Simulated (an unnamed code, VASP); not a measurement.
## Cross-check of CdS between VASP and the unnamed code

Wanted: the spread between two codes on one cell, functional and k mesh. The cell is taken from a series of runs on this material, whose earlier steps may have relaxed, scaled, displaced or heated it; both programs get it as it stands.

Calculated with the unnamed code; plane waves, with VASP 6.6.1 beside it; LDA.

**1. Starting point**

Symmetry: Fm-3m, No. 225, cubic system. The conventional cell has a = 5.506 Å, b = 5.506 Å, c = 5.506 Å, α = 90.00°, β = 90.00°, γ = 90.00°. Nearest to Cd lie 6 S at 2.75 Å. Nearest to S lie 6 Cd at 2.75 Å. Farther neighbours and most contacts between anions are not listed.

**2. The unnamed code: relaxation of cell and atoms, LDA**

The unnamed code runs on its default PAW (the set named soft_2) files.

The relaxed volume is the usual yardstick between codes: in a stiff, nearly cubic crystal its relative difference is about their pressure difference at one cell divided by the bulk modulus.

File input.yaml:

```yaml
crystal:
  lattice:
    - [-2.753244, 0.0, 2.753244]
    - [0.0, 2.753244, 2.753244]
    - [-2.753244, 2.753244, 0.0]
  atoms:
    - { symbol: Cd, position: [0.0, 0.0, 0.0] }
    - { symbol: S, position: [0.5, 0.5, 0.5] }
kpoints:
  mp_grid: { grid: [12, 12, 12] }
hamiltonian:
  xc: lda
scf:
  occupations: { method: gaussian, width: 0.1 }
output:
  forces: true
  stress: true
  eigenvalues: true
  write_density: true
  write_potential: true
  elf: true
  volumetric_format: npy
relax:
  adjacent_minimum: "off"
  f_tol: 0.005
  max_steps: 80
  cell: { stress_tol: 0.05 }
```

Started as:

```bash
> dft run input.yaml --threads 2 --pin off --max-ram 5120MiB --backend cpu --events-out ev --progress --plain --runs-dir out
```

Numbers of over 12 decimals in the logs are rounded to 6 here.

The program printed:

```text
Engine: dft, x86_64-unknown-linux-gnu
Pseudopotentials: kind: paw
Pseudopotential: Cd, paw, valence charge 20, recommended cutoff 420 eV (normal), Cd.paw
Pseudopotential: S, paw, valence charge 6, recommended cutoff 420 eV (normal), S.paw
Functional definition: SPW92
  exchange = slater_x
  correlation = pw_c
Crystal: 2 atoms, lattice volume = 41.741 Å³
Basis set: ecut = 420 eV, 869 PW (Γ)
Bands: 17, of which v1, the nominal top of the filled ones, is band 13 counted from 1 (12 counted from 0)
Symmetry: 48 space group operations
Space group: Fm-3m (ITA 225), of the structure as read, at distance tolerance 3.5e-5 Å
k-points: 72 of 1728
Non-local potential: Cd, projectors of the file, l = 0: 3, l = 1: 2, l = 2: 2, l = 3: 1
Non-local potential: S, projectors of the file, l = 0: 2, l = 1: 2, l = 2: 2
PAW form: soft (Blöchl's): semilocal exchange-correlation on the pseudo side does not see the compensation charge
PAW frozen core: Cd, regenerated for the run's functional, and the local potential with it (the file was generated under x = pbe(κ = 0.804, μ = 0.219515), c = pbe(β = 0.066725))
PAW frozen core: S, regenerated for the run's functional, and the local potential with it (the file was generated under x = pbe(κ = 0.804, μ = 0.219515), c = pbe(β = 0.066725))
PAW one-centre angular grid: Cd, 590 points (default); XC on 64 Gauss nodes
PAW one-centre angular grid: S, 110 points (default); XC on 64 Gauss nodes
Initial density: superposition of atomic densities (neutral atoms: chi_scale 0, normalization atom), corrected by the library's trained network
Initial wavefunctions: pseudopotential atomic-orbital guess
Functional: x = slater, c = lda
SCF iter   1: F=—  HF=-8988.424555 eV  |F-HF|=—  |Δ(HF+E_count)|=         —  Δρ=8.89e-3  dr2=2.77e-2  ethr=1.77e-3  ⟨swp⟩=4.7  Hψ=5729  notcnv=0
preconditioner: auto → none  [insulator: Δε(μ)=0.259 eV  Ē_g=12.193 eV  σ=0.100 eV  W_gap=0.93  n_scr=14 (ndim 8)  ℏωp=24.4 eV  f_vac=0.007  D(μ)=0.12/eV (n_scr^D=0)  ε∞_Penn≈5.0]
SCF iter   2: F=—  HF=-8988.416054 eV  |F-HF|=—  |Δ(HF+E_count)|=   8.50e-3  Δρ=2.62e-3  dr2=1.18e-3  ethr=1.06e-4  ⟨swp⟩=2.2  Hψ=2525  notcnv=0
SCF iter   3: F=—  HF=-8988.415703 eV  |F-HF|=—  |Δ(HF+E_count)|=   3.52e-4  Δρ=1.16e-3  dr2=2.53e-4  ethr=4.55e-6  ⟨swp⟩=2.3  Hψ=1932  notcnv=0
SCF iter   4: F=—  HF=-8988.415639 eV  |F-HF|=—  |Δ(HF+E_count)|=   6.31e-5  Δρ=2.87e-4  dr2=4.43e-5  ethr=9.73e-7  ⟨swp⟩=2.0  Hψ=1836  notcnv=0
SCF iter   5: F=—  HF=-8988.415624 eV  |F-HF|=—  |Δ(HF+E_count)|=   1.56e-5  Δρ=1.91e-5  dr2=5.90e-8  ethr=1.70e-7  ⟨swp⟩=2.0  Hψ=1765  notcnv=0
SCF iter   6: F=-8988.415624 eV  HF=-8988.415624 eV  |F-HF|=7.28e-10  |Δ(HF+E_count)|=   2.73e-8  Δρ=3.38e-6  dr2=2.05e-9  ethr=2.27e-10  ⟨swp⟩=5.2  Hψ=6649  notcnv=0
SCF 1 converged in 6 iterations: F = -8988.415624 eV  dr2 = 2.05e-9
  greatest PAW one-centre occupation: 1.000 electrons in one spin orbital (limit 2), on the Cd atom at site 0 (counted from 0), in its partial waves of l = 0
relax step   1: F+E_penalty+E_count = -8988.41562383 eV  Δ(F+E_penalty+E_count) = +0.000e0 eV  max|allowed force component| = 4.002e-30 eV/Å  Δτ_max = 0.0000 Å  P = -6.873 GPa  Ω = 41.741 Å³  (6 SCF iters, dr2 threshold 1.00e-7 eV, accepted)
[...]
relax step   2: F+E_penalty+E_count = -8988.46574812 eV  Δ(F+E_penalty+E_count) = -5.012e-2 eV  max|allowed force component| = 2.601e-30 eV/Å  Δτ_max = 0.0000 Å  P = +5.989 GPa  Ω = 35.962 Å³  energy of the carried Pulay correction = +8.426e-4 eV  (6 SCF iters, dr2 threshold 2.00e-7 eV, accepted)
[...]
relax step   3: F+E_penalty+E_count = -8988.50136192 eV  Δ(F+E_penalty+E_count) = -3.561e-2 eV  max|allowed force component| = 1.006e-29 eV/Å  Δτ_max = 0.0000 Å  P = -0.908 GPa  Ω = 38.440 Å³  energy of the carried Pulay correction = +4.664e-4 eV  (5 SCF iters, dr2 threshold 2.00e-7 eV, accepted)
[...]
relax step   4: F+E_penalty+E_count = -8988.50249965 eV  Δ(F+E_penalty+E_count) = -1.138e-3 eV  max|allowed force component| = 1.459e-29 eV/Å  Δτ_max = 0.0000 Å  P = -0.093 GPa  Ω = 38.095 Å³  energy of the carried Pulay correction = +5.174e-4 eV  (4 SCF iters, dr2 threshold 2.00e-7 eV, accepted)
[...]
relax step   5: F+E_penalty+E_count = -8988.50251639 eV  Δ(F+E_penalty+E_count) = -1.674e-5 eV  max|allowed force component| = 6.574e-31 eV/Å  Δτ_max = 0.0000 Å  P = -0.002 GPa  Ω = 38.057 Å³  energy of the carried Pulay correction = +5.229e-4 eV  (4 SCF iters, dr2 threshold 2.17e-8 eV, accepted)
[...]
relax step   6: F+E_penalty+E_count = -8988.50194242 eV  Δ(F+E_penalty+E_count) = +5.740e-4 eV  max|allowed force component| = 1.972e-30 eV/Å  Δτ_max = 0.0000 Å  P = -0.000 GPa  Ω = 38.057 Å³  stress off target by 4.22e-4 GPa  SCF on the basis re-selected at this cell (its energy is not comparable with the rows above)  (6 SCF iters)
basis re-selected at this cell: Δ(F+E_penalty+E_count) = +5.740e-4 eV, ΔP = +0.002 GPa vs the last step (what re-selecting the basis moved, of the pressure what is left beyond the Pulay correction that the steps carried, after the strain that the cell walked since its last selection, with what the two solves' SCF thresholds leave and, on support functions, any second-order correction that the steps lacked; it is no m [...]
SCF converged after 6 iterations
Free energy (F): -8988.501942 eV
Harris-Foulkes:  -8988.501942 eV  (|F-HF|=3.64e-12)
Internal energy: -8988.501402 eV  (E = F + TS)
E sigma→0 (E₀):  -8988.501672 eV
Entropy (-TS):   -0.000540 eV (-0.270 meV/atom)
Fermi energy:    10.817285 eV
--- Per-component energies (eV) ---
  E_band       = -418.360410
  E_kinetic    = 613.494373
  E_local      = -3428.359999  (includes V_loc(G=0)·N_el)
  E_nonlocal   = 71.349555
  E_hartree    = 1591.550802
  E_xc         = -272.323253
  E_vxc        = -309.836007  (∫ρ·V_xc dr)
  E_paw        = -4516.999803  (= ΣΔE_a)
  E_vpaw       = -548.109928  (= ΣTr[D̂ρ^β])
  E_aug_tail   = 0.000012  (compensation charges beyond the density's cutoff)
  E_ewald      = -3048.132855
  E_core_change = 0.919766  (= ΣΔE_core)
  E_smearing   = -0.000540  (= −TS)
  E_closure    = 0.000000  (closes the sum)
  Σ components = -8988.501942   (vs F -8988.501942, Δ=0.00e0)
--- Forces (eV/Å), atoms counted from 1 ---
  atom   1  Cd     0.00000000     0.00000000     0.00000000
  atom   2  S     -0.00000000    -0.00000000    -0.00000000
  max |Σ_I F_I| component: 2.37e-30 eV/Å
--- Stress (GPa, compression-positive) ---
       -0.000422       0.000000       0.000000
        0.000000      -0.000422       0.000000
        0.000000      -0.000000      -0.000422
  P = ⅓ Tr σ = -0.0004 GPa (-0.004 kbar)
--- Band table (eV; the first three rows and the last of 72) ---
  k-point 0: bands = [... 9 lower, 2.8701, 9.7535, 9.7535, 9.7535, 11.7059, 19.8116, 19.8116, 19.8116]
  k-point 1: bands = [... 9 lower, 2.8864, 9.0983, 9.8105, 9.8105, 12.3529, 19.0682, 19.7378, 19.7378]
  k-point 2: bands = [... 9 lower, 2.9330, 8.0049, 9.9694, 9.9694, 13.3723, 18.0595, 19.0633, 19.0633]
  k-point 71: bands = [... 9 lower, 3.8336, 7.0473, 7.0473, 7.4427, 14.1926, 17.3424, 18.2458, 18.2458]
--- Relaxed structure (5 steps of the walk, 5 accepted, 1 SCFs on fresh bases) ---
  F+E_penalty+E_count = -8988.50194242 eV   max|allowed force component| = 1.972e-30 eV/Å   (the final SCF, on the basis selected at the relaxed cell)
  cell:  # Å, volume = 38.0573 Å³
    - [-2.669742, 0, 2.669742]
    - [0, 2.669742, 2.669742]
    - [-2.669742, 2.669742, 0]
  atoms:
    - { symbol: Cd, position: [0, 0, 0] }
    - { symbol: S, position: [0.5, 0.5, 0.5] }
```

Run time: 7.1 s. Hardware: 2 threads of Intel Xeon Platinum 8375C at 2.90GHz (Ice Lake), shared host; peak memory 0.42 GiB.

The column dr2 measures how far the density is from self-consistency, as an energy; F and HF (Harris–Foulkes) agree once it is small.

**3. VASP: relaxation of cell and atoms, LDA**

The same cell, functional (in two slightly different forms), mesh and smearing now go to VASP, with its own data sets.

Lines of VASP's logs that name or quote its potential files are left out.

File INCAR:

```
SYSTEM = CdS
PREC = Accurate
ENCUT = 600
EDIFF = 1E-7
ISMEAR = 0
SIGMA = 0.1
LREAL = .FALSE.
LASPH = .TRUE.
NELM = 60
ALGO = Fast
ISIF = 3
LWAVE = .FALSE.
LCHARG = .FALSE.
GGA = CA
IBRION = 2
NSW = 100
EDIFFG = -0.005
```

File POSCAR:

```
CdS
1.0
   -2.7532440000      0.0000000000      2.7532440000
    0.0000000000      2.7532440000      2.7532440000
   -2.7532440000      2.7532440000      0.0000000000
Cd S
1 1
Direct
    0.0000000000      0.0000000000      0.0000000000
    0.5000000000      0.5000000000      0.5000000000
```

File KPOINTS:

```
Automatic mesh
0
G
  12 12 12
  0 0 0
```

PAW data sets: Cd and S (LDA family, release 64).

Started as:

```bash
> mpirun -np 1 vasp_std > vasp.out
```

The program printed:

```text
[banner, memory and clock lines left out]
POSCAR found type information on POSCAR CdS
 POSCAR found :  2 types and       2 ions
 LDA part: xc-table for (Slater(with rela. corr.)+CA(PZ))
 , standard interpolation
 POSCAR, INCAR and KPOINTS ok, starting setup
 FFT: planning ... GRIDC
 FFT: planning ... GRID_SOFT
 FFT: planning ... GRID
 WAVECAR not read
 entering main loop
N       E                     dE             d eps       ncg     rms          rms(c)
DAV:   1     0.120675501082E+03    0.12068E+03   -0.10278E+04  1904   0.146E+03
DAV:   2    -0.258092257027E+01   -0.12326E+03   -0.11643E+03  2127   0.318E+02
DAV:   3    -0.771387731367E+01   -0.51330E+01   -0.50962E+01  2252   0.672E+01
DAV:   4    -0.774721686114E+01   -0.33340E-01   -0.33332E-01  2052   0.541E+00
DAV:   5    -0.774758114618E+01   -0.36429E-03   -0.36428E-03  2267   0.568E-01    0.708E+00
RMM:   6    -0.722956978870E+01    0.51801E+00   -0.86465E-01  1872   0.685E+00    0.615E+00
RMM:   7    -0.720094294327E+01    0.28627E-01   -0.15314E-01  1872   0.278E+00    0.276E+00
RMM:   8    -0.719461462274E+01    0.63283E-02   -0.14475E-02  1872   0.113E+00    0.804E-01
RMM:   9    -0.719424579318E+01    0.36883E-03   -0.26614E-03  1872   0.486E-01    0.164E-01
RMM:  10    -0.719424161213E+01    0.41811E-05   -0.49056E-04  1872   0.205E-01    0.934E-02
RMM:  11    -0.719425889933E+01   -0.17287E-04   -0.14489E-04  1872   0.135E-01    0.547E-02
RMM:  12    -0.719425109864E+01    0.78007E-05   -0.35016E-05  1872   0.574E-02    0.103E-02
RMM:  13    -0.719425149012E+01   -0.39148E-06   -0.77976E-06  1865   0.253E-02    0.116E-02
RMM:  14    -0.719425176523E+01   -0.27510E-06   -0.15260E-06  1863   0.145E-02    0.123E-02
RMM:  15    -0.719425162054E+01    0.14469E-06   -0.56323E-07  1796   0.924E-03    0.464E-03
RMM:  16    -0.719425161609E+01    0.44472E-08   -0.92278E-08  1198   0.284E-03
   1 F= -.71942516E+01 E0= -.71939782E+01  d E =-.719425E+01
       N       E                     dE             d eps       ncg     rms          rms(c)
DAV:   1    -0.990890573803E+01   -0.27147E+01   -0.52694E+01  2122   0.983E+01    0.116E+01
RMM:   2    -0.742768130932E+01    0.24812E+01   -0.72771E+00  1872   0.327E+01    0.356E+00
RMM:   3    -0.726436936137E+01    0.16331E+00   -0.64672E-01  1872   0.577E+00    0.198E+00
RMM:   4    -0.725428041311E+01    0.10089E-01   -0.44096E-02  1872   0.209E+00    0.123E+00
RMM:   5    -0.725110907577E+01    0.31713E-02   -0.12211E-02  1872   0.105E+00    0.573E-01
RMM:   6    -0.725097504993E+01    0.13403E-03   -0.30647E-03  1872   0.713E-01    0.108E-01
RMM:   7    -0.725088487001E+01    0.90180E-04   -0.63243E-04  1872   0.222E-01    0.934E-02
RMM:   8    -0.725089787456E+01   -0.13005E-04   -0.99408E-05  1872   0.921E-02    0.397E-02
RMM:   9    -0.725089539978E+01    0.24748E-05   -0.25888E-05  1872   0.560E-02    0.171E-02
RMM:  10    -0.725089575816E+01   -0.35839E-06   -0.50757E-06  1876   0.197E-02    0.174E-02
RMM:  11    -0.725089586536E+01   -0.10720E-06   -0.88544E-07  1510   0.814E-03    0.119E-02
RMM:  12    -0.725089574703E+01    0.11833E-06   -0.86055E-07  1781   0.108E-02    0.278E-03
RMM:  13    -0.725089575522E+01   -0.81875E-08   -0.82274E-08  1176   0.239E-03
   2 F= -.72508958E+01 E0= -.72506273E+01  d E =-.566441E-01
       N       E                     dE             d eps       ncg     rms          rms(c)
DAV:   1    -0.750332037945E+01   -0.25242E+00   -0.51680E+00  2097   0.338E+01    0.400E+00
RMM:   2    -0.729357344481E+01    0.20975E+00   -0.49585E-01  1872   0.954E+00    0.168E+00
RMM:   3    -0.727076546293E+01    0.22808E-01   -0.65616E-02  1872   0.240E+00    0.127E+00
RMM:   4    -0.726822363628E+01    0.25418E-02   -0.62896E-03  1872   0.694E-01    0.334E-01
RMM:   5    -0.726802785330E+01    0.19578E-03   -0.15007E-03  1872   0.394E-01    0.705E-02
RMM:   6    -0.726801440925E+01    0.13444E-04   -0.34620E-04  1872   0.238E-01    0.355E-02
RMM:   7    -0.726801644256E+01   -0.20333E-05   -0.53573E-05  1872   0.754E-02    0.352E-03
RMM:   8    -0.726801744336E+01   -0.10008E-05   -0.10868E-05  1878   0.334E-02    0.527E-03
RMM:   9    -0.726801770242E+01   -0.25907E-06   -0.39512E-06  1859   0.230E-02    0.512E-03
RMM:  10    -0.726801769974E+01    0.26819E-08   -0.89359E-07  1809   0.107E-02
   3 F= -.72680177E+01 E0= -.72677479E+01  d E =-.737661E-01
[... lines that VASP prints between these steps are left out, but for these:]
 reached required accuracy - stopping structural energy minimisation
```

OUTCAR, selected parts (step 3):

```text
 ion  position               nearest neighbor table
   1  0.000  0.000  0.000-   2 2.75   2 2.75   2 2.75   2 2.75   2 2.75   2 2.75
   2  0.500  0.500  0.500-   1 2.75   1 2.75   1 2.75   1 2.75   1 2.75   1 2.75

----------------------------------------------------------------------------------------

  volume of cell :      41.7411

  direct lattice vectors                    reciprocal lattice vectors
    -2.753244000  0.000000000  2.753244000    -0.181603955 -0.181603955  0.181603955
     0.000000000  2.753244000  2.753244000     0.181603955  0.181603955  0.181603955
    -2.753244000  2.753244000  0.000000000    -0.181603955  0.181603955 -0.181603955

 Following reciprocal coordinates:
            Coordinates               Weight
  0.000000  0.000000  0.000000      1.000000
  0.083333  0.000000  0.000000      8.000000
  0.166667  0.000000  0.000000      8.000000
  0.250000  0.000000  0.000000      8.000000
  0.333333  0.000000  0.000000      8.000000
  0.416667  0.000000  0.000000      8.000000
  0.500000  0.000000  0.000000      4.000000
  0.083333  0.083333  0.000000      6.000000
  0.166667  0.083333  0.000000     24.000000
  0.250000  0.083333  0.000000     24.000000
  0.333333  0.083333  0.000000     24.000000
  0.416667  0.083333  0.000000     24.000000
  0.500000  0.083333  0.000000     24.000000
 -0.416667  0.083333  0.000000     24.000000
 -0.333333  0.083333  0.000000     24.000000
 -0.250000  0.083333  0.000000     24.000000
 -0.166667  0.083333  0.000000     24.000000
 -0.083333  0.083333  0.000000     12.000000
  0.166667  0.166667  0.000000      6.000000
  0.250000  0.166667  0.000000     24.000000
  0.333333  0.166667  0.000000     24.000000
  0.416667  0.166667  0.000000     24.000000
  0.500000  0.166667  0.000000     24.000000
 -0.416667  0.166667  0.000000     24.000000
 [... further k-points ...]
   k-points           NKPTS =     72   k-points in BZ     NKDIM =     72   number of bands    NBANDS=     13
[...]
2      -4.6091      2.00000
      3      -4.4969      2.00000
      4      -4.4549      2.00000
      5      -4.2928      2.00000
      6      -4.2528      2.00000
      7       0.1125      2.00000
      8       2.5095      2.00000
      9       2.8569      2.00000
     10       6.9728      0.00000
     11       9.8935      0.00000
     12      10.7585      0.00000
     13      11.5109      0.00000

 k-point    11 :       0.3333    0.0833    0.0000
  band No.  band energies     occupation
      1      -9.0107      2.00000
      2      -4.6860      2.00000
      3      -4.5920      2.00000
      4      -4.5219      2.00000
      5      -4.2307      2.00000
      6      -4.1872      2.00000
      7      -0.7879      2.00000
      8       2.7015      2.00000
      9       3.0452      2.00000
     10       7.3217      0.00000
     11       9.0381      0.00000
     12      10.6741      0.00000
     13      10.6799      0.00000

 k-point    12 :       0.4167    0.0833    0.0000
  band No.  band energies     occupation
      1      -8.6986      2.00000
      2      -4.7292      2.00000
      3      -4.6780      2.00000
      4      -4.6197      2.00000
      5      -4.1713      2.00000
      6      -4.1403      2.00000
      7      -1.4396      2.00000
      8       2.9573      2.00000
      9       3.1008      2.00000
     10       7.2484      0.00000
     11       8.5613      0.00000
     12       9.9451      0.00000
     13      10.9787      0.00000

 k-point    13 :       0.5000    0.0833    0.0000
  band No.  band energies     occupation
      1      -8.5147      2.00000
      2      -4.7338      2.00000
      3      -4.7297      2.00000
      4      -4.7037      2.00000
      5      -4.1311      2.00000
      6      -4.1248      2.00000
      7      -1.7509      2.00000
      8       3.0067      2.00000
      9       3.2172      2.00000
     10       7.1249      0.00000
     11       8.4605      0.00000
     12       9.4600      0.00000
     13      11.1955      0.00000

 [... further k-points ...]

------------------------ aborting loop because EDIFF is reached ----------------------------------------

  FORCE on cell =-STRESS in cart. coord.  units (eV):
  Direction    XX          YY          ZZ          XY          YZ          ZX
  --------------------------------------------------------------------------------------
  augment    15.17979    15.17979    15.17979     0.00000    -0.00000     0.00000
  -------------------------------------------------------------------------------------
  Total       -0.0021522     -0.0021522     -0.0021522     -0.0000000      0.0000000     -0.0000000
  in kB       -0.0899156     -0.0899156     -0.0899156     -0.0000000      0.0000000     -0.0000000
  external PRESSURE =      -0.0899156 kB  Pullay stress =       0.0000000 kB

 VOLUME and BASIS-vectors are now :
 -----------------------------------------------------------------------------
  energy-cutoff  :      600.00
  volume of cell :       38.35
      direct lattice vectors                 reciprocal lattice vectors
    -2.676562030 -0.000000000  2.676562030    -0.186806805 -0.186806805  0.186806805
    -0.000000000  2.676562030  2.676562030     0.186806805  0.186806805  0.186806805
    -2.676562030  2.676562030 -0.000000000    -0.186806805  0.186806805 -0.186806805

 POSITION                                       TOTAL-FORCE (eV/Angst)
 -----------------------------------------------------------------------------------
     -0.00000      0.00000      0.00000        -0.000000     -0.000000     -0.000000
     -2.67656      2.67656      2.67656         0.000000      0.000000      0.000000
 -----------------------------------------------------------------------------------
    total drift:                                0.000000      0.000000     -0.000000

  FREE ENERGIE OF THE ION-ELECTRON SYSTEM (eV)
  ---------------------------------------------------
  free  energy   TOTEN  =        -7.2680176997 eV

  energy  without entropy=       -7.2674781454  energy(sigma->0) =       -7.26774792

 reached required accuracy - stopping structural energy minimisation

[... 11 further parts left out ...]
```

**4. Differences**

Known differences besides the potentials themselves: the two LDA forms differ slightly; the data sets hold 26 valence electrons in the unnamed code (on its default PAW (the set named soft_2) files) and 18 in VASP; the cutoff is 420 eV in the unnamed code and 600 eV in VASP; VASP's log shows a relativistic correction to its local exchange, the unnamed code's none; the unnamed code adds a Pulay correction to the stress that steers its cell, VASP none. Total energies have different zeros and are not compared.

The two programs side by side:

```csv
quantity,unnamed code,VASP,difference
volume (Å³),38.06,38.35,-0.76 %
"edge a after relaxation, in the typed setting (Å)",3.776,3.785,-0.25 %
```

**5. What came out**

| Item | Value |
| --- | --- |
| difference in volume (relaxation of cell and atoms, LDA) | -0.76 % |

What this shows: The difference in volume is -0.76 % (relaxation of cell and atoms, LDA), within the 1.2 % picked in this series as the mark of a large difference, as far as the stopping tolerances let one tell. The data sets hold unlike numbers of valence electrons (26 in the unnamed code and 18 in VASP), so part of the differences may come from the potentials. Such differences can come from data sets, numerical settings and the points named under the comparisons, not from the functional's error against experiment.

[Lines on the potential files, build, host, timing and source positions are cut from VASP's logs without a mark.]

[Logs are printed without paths, hosts, clocks, repeated set-up lines and the standing remarks that a program may print on its own settings, such as how far it seeks lower states.]

[Hosts, paths, dates, database ids (printed as entryN), source tags and the programs' standing remarks are cut or masked in the printed files.]

[VASP runs that did not converge can be left out without a line of their own.]
